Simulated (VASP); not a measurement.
# Ba2Cd (I4/mmm) in VASP: single point with r2SCAN

Aim: the single point of Ba2Cd with r2SCAN.

Program: VASP 6.6.1. These are calculated values, not measurements. Logs are shortened: lines on timing, memory, paths and dates and some standing lists are left out, and cuts for length are marked.

## 1. Starting point

Symmetry: I4/mmm, No. 139, tetragonal system. Conventional cell: a = 4.272 Å, b = 4.272 Å, c = 15.200 Å, α = 90.00°, β = 90.00°, γ = 90.00°. Around Ba (site symmetry 4mm) lie 4 Cd at 3.61 Å and 1 Ba at 3.95 Å. Cd (site symmetry 4/mmm) is surrounded by 8 Ba at 3.61 Å.

## 2. Single point, r2SCAN

The input, POSCAR:

```
Ba2Cd
1.0
   -2.1360000000      2.1360000000      7.6000000000
    2.1360000000     -2.1360000000      7.6000000000
    2.1360000000      2.1360000000     -7.6000000000
Ba Cd
2 1
Direct
    0.3700000000      0.3700000000      0.0000000000
    0.6300000000      0.6300000000      0.0000000000
    0.0000000000      0.0000000000      0.0000000000
```

The input, INCAR.step1:

```
SYSTEM = Ba2Cd
  ALGO = Normal
  EDIFF = 1E-4
  ENCUT = 520
  GGA = PE
  ISMEAR = 0
  LASPH = .True.
  LCHARG = .False.
  LREAL = .False.
  LWAVE = .True.
  NBANDS = 23
  NELM = 100
  PREC = Accurate
  SIGMA = 0.1
```

The input, INCAR.step2:

```
SYSTEM = Ba2Cd
  ALGO = Normal
  EDIFF = 1E-6
  ENCUT = 520
  ISIF = 2
  ISMEAR = 0
  ISTART = 1
  LASPH = .True.
  LCHARG = .False.
  LMIXTAU = .True.
  LREAL = .False.
  LWAVE = .False.
  METAGGA = R2SCAN
  NBANDS = 23
  NELM = 100
  PREC = Accurate
  SIGMA = 0.1
```

The input, KPOINTS:

```
k-points
0
Gamma
  6 6 6
  0 0 0
```

Potentials or basis: VASP PAW PBE potentials, release 64 (Ba_sv, Cd).

Launch:

```console
> cat potpaw_PBE.64/Ba_sv/POTCAR potpaw_PBE.64/Cd/POTCAR > POTCAR
> cp INCAR.step1 INCAR
> mpirun -np 1 vasp_std > vasp.out
> cp INCAR.step2 INCAR
> mpirun -np 1 vasp_std > vasp.out
```

OUTCAR:

```text
SYSTEM = Ba2Cd
   EDIFF = 1E-6
   ENCUT = 520
   ISIF = 2
   ISMEAR = 0
   ISTART = 1
   LASPH = .True.
   LREAL = .False.
   METAGGA = R2SCAN
   NELM = 100
   PREC = Accurate

 ion  position               nearest neighbor table
   1  0.370  0.370  0.000-   3 3.61   3 3.61   3 3.61   3 3.61   2 3.95   2 4.74   2 4.74   2 4.74
                             2 4.74
   2  0.630  0.630  0.000-   3 3.61   3 3.61   3 3.61   3 3.61   1 3.95   1 4.74   1 4.74   1 4.74
                             1 4.74
   3  0.000  0.000  0.000-   2 3.61   1 3.61   2 3.61   1 3.61   2 3.61   1 3.61   1 3.61   2 3.61

  LATTYP: Found a body centered tetragonal cell.
 ALAT       =     4.2720000000
 C/A-ratio  =     3.5580524345

  Lattice vectors:

 A1 = (  -2.1360000000,   2.1360000000,   7.6000000000)
 A2 = (   2.1360000000,  -2.1360000000,   7.6000000000)
 A3 = (   2.1360000000,   2.1360000000,  -7.6000000000)

Analysis of symmetry for initial positions (statically):
=====================================================================
 Subroutine PRICEL returns:
 Original cell was already a primitive cell.

 Routine SETGRP: Setting up the symmetry group for a
 body centered tetragonal supercell.

 Subroutine GETGRP returns: Found 16 space group operations
 (whereof 16 operations were pure point group operations)
 out of a pool of 16 trial point group operations.

The static configuration has the point symmetry D_4h.

Analysis of symmetry for dynamics (positions and initial velocities):
=====================================================================
 Subroutine PRICEL returns:
 Original cell was already a primitive cell.

 Routine SETGRP: Setting up the symmetry group for a
 body centered tetragonal supercell.

 Subroutine GETGRP returns: Found 16 space group operations
 (whereof 16 operations were pure point group operations)
 out of a pool of 16 trial point group operations.

The dynamic configuration has the point symmetry D_4h.

 Subroutine INISYM returns: Found 16 space group operations
 (whereof 16 operations are pure point group operations),
 and found     1 'primitive' translations

----------------------------------------------------------------------------------------

                                     Primitive cell

  volume of cell :     138.6999

  direct lattice vectors                    reciprocal lattice vectors
    -2.136000000  2.136000000  7.600000000     0.000000000  0.234082397  0.065789474
     2.136000000 -2.136000000  7.600000000     0.234082397  0.000000000  0.065789474
     2.136000000  2.136000000 -7.600000000     0.234082397  0.234082397  0.000000000

  length of vectors
     8.178324523  8.178324523  8.178324523     0.243151853  0.243151853  0.331042501

  position of ions in fractional coordinates (direct lattice)
     0.370000000  0.370000000  0.000000000
     0.630000000  0.630000000  0.000000000
     0.000000000  0.000000000  0.000000000

  ion indices of the primitive-cell ions
   primitive index   ion index
                 1           1
                 2           2
                 3           3

----------------------------------------------------------------------------------------

 KPOINTS: k-points

Automatic generation of k-mesh.
 Grid dimensions read from file:
 generate k-points for:    6    6    6

 Generating k-lattice:

  Cartesian coordinates                     Fractional coordinates (reciprocal lattice)
     0.000000000  0.039013733  0.010964912     0.166666667  0.000000000 -0.000000000
     0.039013733  0.000000000  0.010964912     0.000000000  0.166666667 -0.000000000
     0.039013733  0.039013733  0.000000000     0.000000000  0.000000000  0.166666667

  Length of vectors
     0.040525309  0.040525309  0.055173750

  Shift w.r.t. Gamma in fractional coordinates (k-lattice)
     0.000000000  0.000000000  0.000000000

 Subroutine IBZKPT returns following result:
 ===========================================

 Found     30 irreducible k-points:

 Following reciprocal coordinates:
            Coordinates               Weight
  0.000000  0.000000  0.000000      1.000000
  0.166667  0.000000 -0.000000      8.000000
  0.333333 -0.000000  0.000000      8.000000
  0.500000  0.000000 -0.000000      4.000000
  0.166667  0.166667  0.000000      8.000000
  0.333333  0.166667  0.000000     16.000000
[... 16 lines left out ...]
 -0.333333 -0.333333  0.166667      8.000000
 -0.166667 -0.333333  0.166667      8.000000
 [... further k-points ...]
   k-points           NKPTS =     30   k-points in BZ     NKDIM =     30   number of bands    NBANDS=     23
   number of dos      NEDOS =    301   number of ions     NIONS =      3
   total plane-waves  NPLWV = 262144
   dimension x,y,z NGX =    64 NGY =   64 NGZ =   64
   dimension x,y,z NGXF=   128 NGYF=  128 NGZF=  128
   ions per type =               2   1
   NGX,Y,Z   is equivalent  to a cutoff of  13.01, 13.01, 13.01 a.u.
   NGXF,Y,Z  is equivalent  to a cutoff of  26.02, 26.02, 26.02 a.u.
 SYSTEM =  Ba2Cd
   PREC   = accura    normal or accurate (medium, high low for compatibility)
   ISTART =      1    job   : 0-new  1-cont  2-samecut
   ICHARG =      0    charge: 1-file 2-atom 10-const
   ISPIN  =      1    spin polarized calculation?
   LNONCOLLINEAR =      F non collinear calculations
   LSORBIT =      F    spin-orbit coupling
   LASPH  =      T    aspherical Exc in radial PAW
   ENCUT  =  520.0 eV  38.22 Ry    6.18 a.u.  15.21 15.21 15.21*2*pi/ulx,y,z
   NELM   =    100;   NELMIN=  2; NELMDL=  0     # of ELM steps
   EDIFF  = 0.1E-05   stopping-criterion for ELM
   LREAL  =      F    real-space projection
   EDIFFG = 0.1E-04   stopping-criterion for IOM
   NSW    =      0    number of steps for IOM
   IBRION =     -1    ionic relax: 0-MD 1-quasi-New 2-CG
   NFREE  =      0    steps in history (QN), initial steepest desc. (CG)
   ISIF   =      2    stress and relaxation
   ISYM   =      2    0-nonsym 1-usesym 2-fastsym
   POTIM  = 0.5000    time-step for ionic-motion
   TEBEG  =    0.0;   TEEND  =   0.0 temperature during run
   PSTRESS=    0.0 pullay stress
   NELECT =      32.0000    total number of electrons
   NUPDOWN=      -1.0000    fix difference up-down
   EMIN   =  10.00;   EMAX   =-10.00  energy-range for DOS
   EFERMI =   0.00;   METHOD = LEGACY
   ISMEAR =     0;   SIGMA  =   0.10  broadening in eV -4-tet -1-fermi 0-gaus
   EFERMI_NEDOS =   21; number of points for ismear=-14 and -15
   IALGO  =     38    algorithm
   IMIX   =      4    mixing-type and parameters
     AMIX     =   0.40;   BMIX     =  1.00
     AMIX_MAG =   1.60;   BMIX_MAG =  1.00
  volume/ion in A,a.u.               =      46.23       312.00
  Fermi-wavevector in a.u.,A,eV,Ry     =   1.004075  1.897427 13.716938  1.008166
  Thomas-Fermi vector in A             =   2.136668
   LORBIT       =      0    0 simple, 1 ext, 2 COOP (PROOUT), +10 PAW based schemes
   METAGGA = R2SCAN    functional components
   LHFCALC =     F    Hartree Fock is set to
   AEXX    =    0.0000 exact exchange contribution
   IVDW    =     0    specifies the selected vdW correction
   LEPSILON=     F    determine dielectric tensor
   LRPA    =     F    only Hartree local field effects (RPA)
 non-spin polarized calculation
 Gauss-broadening in eV      SIGMA  =   0.10
  energy-cutoff  :      520.00
  volume of cell :      138.70
 maximum number of plane-waves:      3760
 NGX is ok and might be reduce to    64
   NGX = 31   NGY = 31   NGZ = 31

 number of electron      32.0000001 magnetization

 Free energy of the ion-electron system (eV)
  ---------------------------------------------------
  ext. energy  EPLUGINS =         0.00000000
  ---------------------------------------------------
  free energy    TOTEN  =       -73.73066222 eV

  energy without entropy =      -73.71142815  energy(sigma->0) =      -73.72104518

 E-fermi :   1.9902     XC(G=0):  -8.6336

 val. band max:        1.9804273457   @ k =  -0.3333   0.3333   0.1667
 cond. band min:       2.0029775449   @ k =  -0.3333   0.1667  -0.0000
 fundamental gap:      0.0225501992
 Fermi energy:         1.9902231969

 k-point     1 :       0.0000    0.0000    0.0000
  band No.  band energies     occupation
      1     -27.7327      2.00000
      2     -27.6870      2.00000
      3     -12.8384      2.00000
      4     -12.3262      2.00000
      5     -12.3262      2.00000
      6     -12.3238      2.00000
[... 15 lines left out ...]
     22       5.4386      0.00000
     23       5.4386      0.00000

 k-point     2 :       0.1667    0.0000   -0.0000
  band No.  band energies     occupation
      1     -27.7247      2.00000
      2     -27.6825      2.00000
      3     -12.8047      2.00000
      4     -12.4425      2.00000
      5     -12.4153      2.00000
      6     -12.3253      2.00000
[... 15 lines left out ...]
     22       4.9656      0.00000
     23       5.4113      0.00000

 k-point     3 :       0.3333   -0.0000    0.0000
  band No.  band energies     occupation
      1     -27.7084      2.00000
      2     -27.6738      2.00000
      3     -12.7417      2.00000
      4     -12.6569      2.00000
      5     -12.5788      2.00000
      6     -12.3167      2.00000
[... 15 lines left out ...]
     22       5.0202      0.00000
     23       5.7247      0.00000
[... 495 lines left out ...]
 k-point    23 :      -0.3333   -0.3333    0.1667
  band No.  band energies     occupation
      1     -27.7111      2.00000
      2     -27.6839      2.00000
      3     -12.7128      2.00000
      4     -12.4646      2.00000
      5     -12.4461      2.00000
      6     -12.3942      2.00000
[... 15 lines left out ...]
     22       4.8361      0.00000
     23       5.3785      0.00000

 k-point    24 :      -0.1667   -0.3333    0.1667
  band No.  band energies     occupation
      1     -27.7204      2.00000
      2     -27.6869      2.00000
      3     -12.7584      2.00000
      4     -12.4627      2.00000
      5     -12.3972      2.00000
      6     -12.3407      2.00000
[... 15 lines left out ...]
     22       5.4074      0.00000
     23       5.6130      0.00000

 [... further k-points ...]

------------------------ aborting loop because EDIFF is reached ----------------------------------------

  FORCE on cell =-STRESS in cart. coord.  units (eV):
  Direction    XX          YY          ZZ          XY          YZ          ZX
  --------------------------------------------------------------------------------------
  -------------------------------------------------------------------------------------
  Total        0.4548175      0.4548175      0.5357358      0.0000000      0.0000000      0.0000000
  in kB        5.2537768      5.2537768      6.1884965      0.0000000      0.0000000      0.0000000
  external PRESSURE =       5.5653501 kB  Pullay stress =       0.0000000 kB

 VOLUME and BASIS-vectors are now :
 -----------------------------------------------------------------------------
  energy-cutoff  :      520.00
  volume of cell :      138.70
      direct lattice vectors                 reciprocal lattice vectors
    -2.136000000  2.136000000  7.600000000     0.000000000  0.234082397  0.065789474
     2.136000000 -2.136000000  7.600000000     0.234082397  0.000000000  0.065789474
     2.136000000  2.136000000 -7.600000000     0.234082397  0.234082397  0.000000000

 POSITION                                       TOTAL-FORCE (eV/Angst)
 -----------------------------------------------------------------------------------
      0.00000      0.00000      5.62400         0.000000      0.000000     -0.037045
      0.00000      0.00000      9.57600        -0.000000     -0.000000      0.037045
      0.00000      0.00000      0.00000         0.000000      0.000000      0.000000
 -----------------------------------------------------------------------------------
    total drift:                               -0.000000      0.000000     -0.000000

  FREE ENERGIE OF THE ION-ELECTRON SYSTEM (eV)
  ---------------------------------------------------
  free  energy   TOTEN  =       -73.7306622234 eV

  energy  without entropy=      -73.7114281463  energy(sigma->0) =      -73.72104518
```

Run time: 24 min. Hardware: 1 thread of Intel Xeon Platinum 8375C at 2.90GHz (Ice Lake), shared host; peak memory 0.67 GiB.

What came out:

```
Free energy            : -73.7307 eV
Pressure               : 0.6 GPa
Largest force          : 0.037 eV/Å
Band gap on the k mesh : none (metal or under the smearing width)
```

Forces in eV/Å, atoms in the order of the input:
```
Ba   0.000  0.000 -0.037
Ba   0.000  0.000  0.037
Cd   0.000  0.000  0.000
```

Caveat: the PAW data sets were made with another functional, which shifts forces and pressure a little. The run has no spin-orbit coupling, so splittings on Ba are missing.
